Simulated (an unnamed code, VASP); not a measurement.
**Ni (Nickel) in two plane-wave programs**

Wanted: the spread between two codes on one cell, functional and k mesh.

Method: plane waves, with VASP 6.6.1 beside it; single point at PBE and band structure at PBE, in the unnamed code.

## (1) The structure

The structure is cubic, space group Fm-3m (No. 225). The conventional cell has a = 3.524 Å, b = 3.524 Å, c = 3.524 Å, α = 90.00°, β = 90.00°, γ = 90.00°. Nearest to Ni lie 12 Ni at 2.49 Å.

As a file:

```cif
data_structure
_symmetry_space_group_name_H-M 'Fm-3m'
_symmetry_Int_Tables_number 225
_cell_length_a 3.5239
_cell_length_b 3.5239
_cell_length_c 3.5239
_cell_angle_alpha 90.000
_cell_angle_beta 90.000
_cell_angle_gamma 90.000
_cell_volume 43.76
loop_
_atom_site_label
_atom_site_type_symbol
_atom_site_symmetry_multiplicity
_atom_site_Wyckoff_symbol
_atom_site_fract_x
_atom_site_fract_y
_atom_site_fract_z
_atom_site_occupancy
Ni1 Ni 4 a 0.00000 0.00000 0.00000 1
```

## (2) VASP: single point, PBE

A single point gives forces, pressure and levels at one fixed geometry, so differences don't come from the geometry; what else differs is listed under the comparison.

Lines of VASP's logs that name or quote its potential files are left out.

Contents of INCAR:

```
SYSTEM = Ni
PREC = Accurate
ENCUT = 400
EDIFF = 1E-06
NELM = 100
ISMEAR = -1
SIGMA = 0.05
LREAL = .FALSE.
ALGO = Normal
GGA = PE
NBANDS = 12
ISPIN = 2
MAGMOM = 1
LASPH = .TRUE.
LMAXMIX = 4
LORBIT = 11
LWAVE = .FALSE.
LCHARG = .TRUE.
ISIF = 2
LELF = .TRUE.
LVHAR = .TRUE.
```

Contents of POSCAR:

```
Ni
1.0
    0.0000000000      1.7619350000      1.7619350000
    1.7619350000      0.0000000000      1.7619350000
    1.7619350000      1.7619350000      0.0000000000
Ni
1
Direct
    0.0000000000      0.0000000000      0.0000000000
```

Contents of KPOINTS:

```
Automatic mesh
0
Gamma
9 9 9
0 0 0
```

The projector-augmented-wave data sets are Ni (PBE family, release 64).

Run with:

```sh
$ mpirun -np 2 vasp_std
```

Numbers of over 12 decimals in the logs are rounded to 6 here.

Log:

```text
[banner, memory and clock lines left out]
running    2 mpi-ranks, on    1 nodes
 distrk:  each k-point on    2 cores,    1 groups
 distr:  one band on    1 cores,    2 groups

 POSCAR found type information on POSCAR Ni
 POSCAR found :  1 types and       1 ions
 LDA part: xc-table for (Slater+PW92), standard interpolation
 POSCAR, INCAR and KPOINTS ok, starting setup
 FFT: planning ... GRIDC
 FFT: planning ... GRID_SOFT
 FFT: planning ... GRID
 WAVECAR not read
 entering main loop
       N       E                     dE             d eps       ncg     rms          rms(c)
DAV:   1     0.245902361453E+02    0.24590E+02   -0.38655E+03  1832   0.884E+02
DAV:   2    -0.571287476670E+01   -0.30303E+02   -0.28378E+02  1780   0.150E+02
DAV:   3    -0.648818491374E+01   -0.77531E+00   -0.77334E+00  1936   0.271E+01
DAV:   4    -0.649438872764E+01   -0.62038E-02   -0.62030E-02  1960   0.209E+00
DAV:   5    -0.649451459774E+01   -0.12587E-03   -0.12587E-03  1972   0.282E-01    0.991E+00
DAV:   6    -0.583142801568E+01    0.66309E+00   -0.14380E+01  2120   0.504E+01    0.636E+00
DAV:   7    -0.550090162833E+01    0.33053E+00   -0.26521E+00  2108   0.197E+01    0.181E+00
DAV:   8    -0.548592896211E+01    0.14973E-01   -0.20342E-02  2132   0.121E+00    0.930E-01
DAV:   9    -0.548364390073E+01    0.22851E-02   -0.13334E-03  2432   0.277E-01    0.286E-01
DAV:  10    -0.548293676908E+01    0.70713E-03   -0.12950E-03  2208   0.251E-01    0.516E-02
DAV:  11    -0.548294243722E+01   -0.56681E-05   -0.10994E-05  1864   0.340E-02    0.270E-02
DAV:  12    -0.548294352168E+01   -0.10845E-05   -0.38938E-06  1580   0.130E-02    0.949E-03
DAV:  13    -0.548294339140E+01    0.13029E-06   -0.40848E-07  1044   0.914E-03
   1 F= -.54829434E+01 E0= -.54765930E+01  d E =-.127007E-01  mag=     0.5110
```

Hardware: 2 MPI ranks of AMD EPYC 9R45 (Zen 5), shared host.

From OUTCAR (step 2):

```text
ion  position               nearest neighbor table
   1  0.000  0.000  0.000-

  LATTYP: Found a face centered cubic cell.
 ALAT       =     3.5238700000

 Subroutine GETGRP returns: Found 48 space group operations
 (whereof 48 operations were pure point group operations)

The static configuration has the point symmetry O_h .

 Found     35 irreducible k-points:

   k-points           NKPTS =     35   k-points in BZ     NKDIM =     35   number of bands    NBANDS=     12

   dimension x,y,z NGX =    16 NGY =   16 NGZ =   16
   dimension x,y,z NGXF=    32 NGYF=   32 NGZF=   32

   ENCUT  =  400.0 eV  29.40 Ry    5.42 a.u.   4.06  4.06  4.06*2*pi/ulx,y,z

   NELECT =      10.0000    total number of electrons

 k-points in reciprocal lattice and weights: Automatic mesh
   0.00000000  0.00000000  0.00000000       0.001
   0.11111111  0.00000000  0.00000000       0.011
   0.22222222  0.00000000  0.00000000       0.011
   0.33333333  0.00000000  0.00000000       0.011
   0.44444444  0.00000000  0.00000000       0.011
   0.11111111  0.11111111  0.00000000       0.008
   0.22222222  0.11111111  0.00000000       0.033
   0.33333333  0.11111111  0.00000000       0.033
   0.44444444  0.11111111  0.00000000       0.033
[...]
-0.33333333  0.44444444  0.11111111       0.033
  -0.33333333  0.44444444  0.22222222       0.033

 average (electrostatic) potential at core
       1 -82.0635

 E-fermi :   9.2725

 spin component 1
 k-point     1 :       0.0000    0.0000    0.0000
  band No.  band energies     occupation
    ...
      2       6.9452      1.00000
      3       6.9452      1.00000
      4       6.9452      1.00000
      5       8.1177      1.00000
      6       8.1177      1.00000
      7      32.9833      0.00000
      8      36.8083      0.00000
      9      36.8084      0.00000
     10      36.8084      0.00000
     11      39.7402      0.00000
    ...

 k-point     2 :       0.1111    0.0000    0.0000
  band No.  band energies     occupation
    ...
      2       6.8297      1.00000
      3       7.0433      1.00000
      4       7.0433      1.00000
      5       8.0810      1.00000
      6       8.0810      1.00000
      7      30.7176      0.00000
      8      34.1158      0.00000
      9      35.9263      0.00000
     10      35.9263      0.00000
     11      40.9326      0.00000
    ...

 k-point     3 :       0.2222    0.0000    0.0000
  band No.  band energies     occupation
    ...
      2       6.6317      1.00000
      3       7.1731      1.00000
      4       7.1731      1.00000
      5       8.1245      1.00000
      6       8.1245      1.00000
      7      25.0802      0.00000
      8      33.3157      0.00000
      9      34.8524      0.00000
     10      34.8524      0.00000
     11      40.8632      0.00000
    ...

 k-point     4 :       0.3333    0.0000    0.0000
  band No.  band energies     occupation
    ...
      2       6.9408      1.00000
      3       7.0970      1.00000
      4       7.0970      1.00000
      5       8.4341      1.00000
      6       8.4341      1.00000
      7      19.7798      0.00000
      8      32.2929      0.00000
      9      34.1944      0.00000
     10      34.1944      0.00000
     11      38.4547      0.00000
    ...

 k-point     5 :       0.4444    0.0000    0.0000
  band No.  band energies     occupation
    ...
      2       6.9819      1.00000
      3       6.9819      1.00000
      4       8.5436      1.00000
      5       8.7246      0.99998
      6       8.7246      0.99998
      7      15.7188      0.00000
      8      31.5737      0.00000
      9      33.9229      0.00000
     10      33.9229      0.00000
     11      36.9785      0.00000
    ...

 k-point     6 :       0.1111    0.1111    0.0000
  band No.  band energies     occupation
    ...
      2       6.7243      1.00000
      3       7.1218      1.00000
      4       7.1218      1.00000
      5       7.9174      1.00000
      6       8.1980      1.00000
      7      31.8888      0.00000
      8      33.4543      0.00000
      9      33.4543      0.00000
     10      34.5227      0.00000
     11      41.7017      0.00000
    ...

  Total       -0.1566813     -0.1566813     -0.1566813      0.0000000      0.0000000      0.0000000
  in kB      -22.9471090    -22.9471090    -22.9471090      0.0000000      0.0000000      0.0000000
  external PRESSURE =     -22.9471090 kB  Pullay stress =       0.0000000 kB

  energy-cutoff  :      400.00
  volume of cell :       10.94
      direct lattice vectors                 reciprocal lattice vectors
     0.000000000  1.761935000  1.761935000    -0.283778914  0.283778914  0.283778914
     1.761935000  0.000000000  1.761935000     0.283778914 -0.283778914  0.283778914
     1.761935000  1.761935000  0.000000000     0.283778914  0.283778914 -0.283778914

 POSITION                                       TOTAL-FORCE (eV/Angst)
 -----------------------------------------------------------------------------------
      0.00000      0.00000      0.00000         0.000000      0.000000      0.000000
 -----------------------------------------------------------------------------------
    total drift:                                0.000000     -0.000000     -0.000000

  FREE ENERGIE OF THE ION-ELECTRON SYSTEM (eV)
  ---------------------------------------------------
  free  energy   TOTEN  =        -5.4829433914 eV

  energy  without entropy=       -5.4702426881  energy(sigma->0) =       -5.47659304

 total charge
# of ion       s       p       d       tot
------------------------------------------
    1        0.493   0.492   8.313   9.298

 magnetization (x)
# of ion       s       p       d       tot
------------------------------------------
    1       -0.010  -0.028   0.563   0.525

[... 6 further parts left out ...]
```

The cell holds one magnetic atom, so no antiferromagnetic order fits into it. With spin, VASP writes an ELF for each channel. At this level the cell is under a tension of 2.3 GPa, so at these settings it is away from equilibrium.

## (3) the unnamed code: single point, PBE

The unnamed code runs on its default PAW (the set named soft_2) files.

The same cell, functional, mesh and smearing now go to the unnamed code, which takes its cutoff from its data sets.

Contents of input.yaml:

```yaml
crystal:
  lattice:
    - [0.0, 1.761935, 1.761935]
    - [1.761935, 0.0, 1.761935]
    - [1.761935, 1.761935, 0.0]
  atoms:
    - { symbol: Ni, position: [0.0, 0.0, 0.0], spin: 1.0 }
hamiltonian:
  xc: pbe
  pseudopotentials: { kind: paw }
magnetization:
  spin_polarized: true
kpoints:
  mp_grid: { grid: [9, 9, 9] }
scf:
  occupations: { method: fermi_dirac, width: 0.05 }
  n_extra_bands: 6
output:
  forces: true
  stress: true
  eigenvalues: true
```

Run with:

```sh
$ dft run input.yaml --threads 2 --pin off --max-ram 4608MiB --backend cpu --events-out ev --progress --plain --runs-dir out
```

Log:

```text
scf.n_extra_bands = 6 over 9 filled bands (N_el = 18.0): the run solves 15 bands
Engine: dft, aarch64-unknown-linux-gnu
Pseudopotentials: kind: paw
Pseudopotential: Ni, paw, valence charge 18, recommended cutoff 420 eV (normal), Ni.paw
Functional definition: PBE
  parameter kappa = 0.804
  parameter beta = 0.066725
  exchange = pbe_x(kappa = kappa, mu = beta*pi^2/3)
  correlation = pbe_c(beta = beta)
Crystal: 1 atoms, lattice volume = 10.940 Å³
Basis set: ecut = 420 eV, 181 PW (Γ), exchange–correlation on 36×36×36 points (8 copies of the dense FFT grid, shifted against one another)
Bands: 15, of which v1, the nominal top of the filled ones, is band 9 counted from 1 (8 counted from 0)
Symmetry: 48 space group operations
Space group: Fm-3m (ITA 225), of the structure as read, at distance tolerance 2.2e-5 Å
Magnetic group: BNS 225.116 (UNI 1618), of the structure as read, at distance tolerance 2.2e-5 Å
k-points: 35 of 729
Non-local potential: Ni, projectors of the file, l = 0: 3, l = 1: 2, l = 2: 3, l = 3: 1
PAW form: soft (Blöchl's): semilocal exchange-correlation on the pseudo side does not see the compensation charge
PAW one-centre angular grid: Ni, 590 points (default); XC on 64 Gauss nodes
Initial density: superposition of atomic densities (chi_scale 0.1, normalization cell)
Starting moments: Σ|m| = 1 μB on 1 of 1 site
Initial wavefunctions: pseudopotential atomic-orbital guess
Functional: x = pbe(κ = 0.804, μ = 0.219515), c = pbe(β = 0.066725)
SCF iter   1: F=—  HF=-5839.030101 eV  |F-HF|=—  |Δ(HF+E_count)|=         —  Δρ=6.94e-2 (↑3.35e-2 ↓6.94e-2)  dr2=7.02e-1  dr2_m=3.45e-2  M=0.933 μB ∫|m|=0.992 μB  β_m=0.30  ethr=3.10e-3  ⟨swp⟩=5.6  Hψ=5479  notcnv=0
Mixer restart at iter 1: flushing history
preconditioner: auto → none  [metal: Δε(μ)=0.035 eV  Ē_g=18.351 eV  σ=0.050 eV  W_gap=0.17  n_scr=0 (ndim 8)  ℏωp=35.5 eV  f_vac=0.000  D(μ)=1.34/eV (n_scr^D=14)]
SCF iter   2: F=—  HF=-5838.882166 eV  |F-HF|=—  |Δ(HF+E_count)|=   1.48e-1  Δρ=4.43e-2 (↑3.71e-2 ↓4.43e-2)  dr2=3.26e-1  dr2_m=8.20e-3  M=0.819 μB ∫|m|=0.884 μB  β_m=0.24  ethr=3.10e-3  ⟨swp⟩=2.7  Hψ=2155  notcnv=0  defer=84
SCF iter   3: F=—  HF=-5839.037767 eV  |F-HF|=—  |Δ(HF+E_count)|=   1.56e-1  Δρ=1.72e-2 (↑1.39e-2 ↓1.72e-2)  dr2=2.98e-2  dr2_m=4.94e-3  M=0.829 μB ∫|m|=0.899 μB  β_m=0.62  ethr=1.81e-3  ⟨swp⟩=2.4  Hψ=1706  notcnv=0  defer=83
SCF iter   4: F=—  HF=-5839.631831 eV  |F-HF|=—  |Δ(HF+E_count)|=   5.94e-1  Δρ=5.91e-2 (↑1.91e-2 ↓5.91e-2)  dr2=1.18e-1  dr2_m=1.46e-1  M=0.569 μB ∫|m|=0.666 μB  β_m=0.55  ethr=1.66e-4  ⟨swp⟩=2.4  Hψ=1919  notcnv=0  defer=85
SCF iter   5: F=—  HF=-5839.601405 eV  |F-HF|=—  |Δ(HF+E_count)|=   3.04e-2  Δρ=4.86e-2 (↑1.00e-2 ↓4.86e-2)  dr2=1.22e-1  dr2_m=7.38e-2  M=0.565 μB ∫|m|=0.657 μB  β_m=0.11  ethr=1.66e-4  ⟨swp⟩=1.5  Hψ=1480  notcnv=0  defer=85
SCF iter   6: F=—  HF=-5839.439814 eV  |F-HF|=—  |Δ(HF+E_count)|=   1.62e-1  Δρ=7.90e-3 (↑4.22e-3 ↓7.90e-3)  dr2=1.10e-3  dr2_m=2.01e-3  M=0.638 μB ∫|m|=0.715 μB  β_m=0.14  ethr=1.66e-4  ⟨swp⟩=2.0  Hψ=1477  notcnv=0  defer=86
SCF iter   7: F=—  HF=-5839.513288 eV  |F-HF|=—  |Δ(HF+E_count)|=   7.35e-2  Δρ=1.17e-2 (↑1.17e-2 ↓1.01e-2)  dr2=1.10e-3  dr2_m=1.03e-2  M=0.580 μB ∫|m|=0.659 μB  β_m=0.82  ethr=6.09e-6  ⟨swp⟩=1.6  Hψ=1613  notcnv=0  defer=84
SCF iter   8: F=—  HF=-5839.735462 eV  |F-HF|=—  |Δ(HF+E_count)|=   2.22e-1  Δρ=3.14e-2 (↑3.14e-2 ↓1.79e-2)  dr2=1.25e-2  dr2_m=6.04e-2  M=0.510 μB ∫|m|=0.602 μB  β_m=0.91  ethr=6.09e-6  ⟨swp⟩=2.1  Hψ=2043  notcnv=0  defer=86  recentre
SCF iter   9: F=-5839.731029 eV  HF=-5839.731591 eV  |F-HF|=5.62e-4  |Δ(HF+E_count)|=   3.87e-3  Δρ=2.77e-3 (↑7.52e-4 ↓2.77e-3)  dr2=7.72e-4  dr2_m=1.22e-4  M=0.516 μB ∫|m|=0.615 μB  β_m=0.78  ethr=6.09e-6  ⟨swp⟩=2.3  Hψ=2136  notcnv=0  defer=86
SCF iter  10: F=-5839.731352 eV  HF=-5839.731374 eV  |F-HF|=2.23e-5  |Δ(HF+E_count)|=   2.17e-4  Δρ=1.75e-3 (↑3.38e-4 ↓1.75e-3)  dr2=2.42e-4  dr2_m=6.71e-5  M=0.517 μB ∫|m|=0.616 μB  β_m=0.89  ethr=4.29e-6  ⟨swp⟩=1.0  Hψ=1074  notcnv=0  defer=86
SCF iter  11: F=-5839.731447 eV  HF=-5839.731469 eV  |F-HF|=2.22e-5  |Δ(HF+E_count)|=   9.47e-5  Δρ=4.96e-4 (↑4.96e-4 ↓3.67e-4)  dr2=4.68e-5  dr2_m=6.01e-7  M=0.516 μB ∫|m|=0.615 μB  β_m=0.95  ethr=1.34e-6  ⟨swp⟩=1.2  Hψ=1101  notcnv=0  defer=86
SCF iter  12: F=-5839.731473 eV  HF=-5839.731473 eV  |F-HF|=1.23e-7  |Δ(HF+E_count)|=   4.52e-6  Δρ=3.50e-5 (↑3.50e-5 ↓3.13e-5)  dr2=2.71e-7  dr2_m=4.89e-9  M=0.516 μB ∫|m|=0.615 μB  β_m=0.97  ethr=2.60e-7  ⟨swp⟩=2.1  Hψ=1303  notcnv=0  defer=86
SCF iter  13: F=-5839.731473 eV  HF=-5839.731473 eV  |F-HF|=4.29e-9  |Δ(HF+E_count)|=   4.99e-8  Δρ=1.70e-5 (↑7.79e-6 ↓1.70e-5)  dr2=5.56e-9  dr2_m=1.51e-8  M=0.516 μB ∫|m|=0.615 μB  β_m=0.99  ethr=1.51e-9  ⟨swp⟩=2.4  Hψ=1580  notcnv=0  defer=86
SCF iter  14: F=-5839.731473 eV  HF=-5839.731473 eV  |F-HF|=6.28e-11  |Δ(HF+E_count)|=  3.28e-10  Δρ=1.39e-6 (↑5.10e-7 ↓1.39e-6)  dr2=4.08e-11  dr2_m=8.23e-11  M=0.516 μB ∫|m|=0.615 μB  ethr=3.09e-11  ⟨swp⟩=5.8  Hψ=4072  notcnv=0
SCF 1 converged in 14 iterations: F = -5839.731473 eV  dr2 = 4.08e-11
  greatest PAW one-centre occupation: 1.001 electrons in one spin orbital (limit 2), on the Ni atom at site 0 (counted from 0), in its partial waves of l = 1
at 2 of the mixer's solves, the last at iteration 9, it left a direction of its history that read negative out of its fit and stepped the other way along it
SCF converged after 14 iterations
Magnetization: 0.5159 μB (9.2579 up, 8.7421 down)
Absolute magnetization: 0.6159 μB (∫|ρ↑−ρ↓|, with the PAW one-centre terms)
Spin contamination: 0.0055 ħ² per cell (⟨S²⟩ above its minimum at these occupations)
Per-site moments (μB) at R_I (Å): [(0.556608, 1.027848)]
Free energy (F): -5839.731473 eV
Harris-Foulkes:  -5839.731473 eV  (|F-HF|=6.28e-11)
Internal energy: -5839.718860 eV  (E = F + TS)
E sigma→0 (E₀):  -5839.725167 eV
Entropy (-TS):   -0.012613 eV (-12.613 meV/atom)
Fermi energy:    18.036655 eV
--- Per-component energies (eV) ---
  E_band       = -286.095131
  E_kinetic    = 282.102208
  E_local      = -3446.511010  (includes V_loc(G=0)·N_el)
  E_nonlocal   = 635.710018
  E_hartree    = 1438.632747
  E_xc         = -84.739314
  E_vxc        = -109.267114  (∫ρ·V_xc dr)
  E_paw        = -1629.812669  (= ΣΔE_a)
  E_vpaw       = -525.394873  (= ΣTr[D̂ρ^β])
  E_aug_tail   = 0.000604  (compensation charges beyond the density's cutoff)
  E_ewald      = -3035.101444
  E_smearing   = -0.012613  (= −TS)
  E_closure    = -0.000000  (closes the sum)
  Σ components = -5839.731473   (vs F -5839.731473, Δ=0.00e0)
--- Forces (eV/Å), atoms counted from 1 ---
  atom   1  Ni    -0.00000000     0.00000000     0.00000000
  max |Σ_I F_I| component: 6.57e-32 eV/Å
--- Stress (GPa, compression-positive) ---
       -1.693842       0.000000      -0.000000
        0.000000      -1.693842      -0.000000
        0.000000      -0.000000      -1.693842
  P = ⅓ Tr σ = -1.6938 GPa (-16.938 kbar)
--- Band table (eV; the first three rows and the last of 70) ---
  k-point 0 ↑: bands = [... 5 lower, 15.6771, 15.6771, 15.6771, 16.8646, 16.8646, 41.5073, 45.4451, 45.4451, ... 2 higher]
  k-point 1 ↑: bands = [... 5 lower, 15.5596, 15.7761, 15.7761, 16.8274, 16.8274, 39.2911, 42.6797, 44.4915, ... 2 higher]
  k-point 2 ↑: bands = [... 5 lower, 15.3561, 15.9078, 15.9078, 16.8717, 16.8717, 33.7291, 41.8517, 43.4159, ... 2 higher]
  k-point 34 ↓: bands = [... 5 lower, 15.3217, 15.7111, 17.2912, 18.3166, 23.7901, 26.9083, 28.9144, 29.9993, ... 2 higher]
```

Elapsed: 2 s, on 2 threads of Arm Neoverse N1, shared host; peak memory 0.25 GiB.

Reading the cycles: dr2 is the Hartree energy of the density residual (eV), the measure of convergence; HF is the Harris–Foulkes estimate of the energy, which meets the free energy F at convergence.

The run ends at a pressure of -1.69 GPa.

## (4) Differences

Known differences besides the PAW data sets themselves: the data sets hold 18 valence electrons in the unnamed code (default PAW (the set named soft_2) files) and 10 in VASP; the cutoff is 420 eV in the unnamed code and 400 eV in VASP; site moments are counted in spheres of each program's own size. Total energies have different zeros and are not compared.

The two programs side by side:

| quantity | unnamed code | VASP | difference |
| --- | --- | --- | --- |
| pressure (GPa) | -1.69 | -2.29 | +0.60 |
| total moment (μB) | 0.52 | 0.51 | 0.00 |
| moment on Ni1 (μB) | 0.56 | 0.53 | +0.03 |

The unnamed code's pressure holds a Pulay correction of 0.06 GPa; VASP's holds none.

[end of part 1 of 2]

[Lines on the potential files, build, host, timing and source positions are cut from VASP's logs without a mark.]

[Logs are printed without paths, hosts, clocks, repeated set-up lines and the standing remarks that a program may print on its own settings, such as how far it seeks lower states.]

[Hosts, paths, dates, database ids (printed as entryN), source tags and the programs' standing remarks are cut or masked in the printed files.]
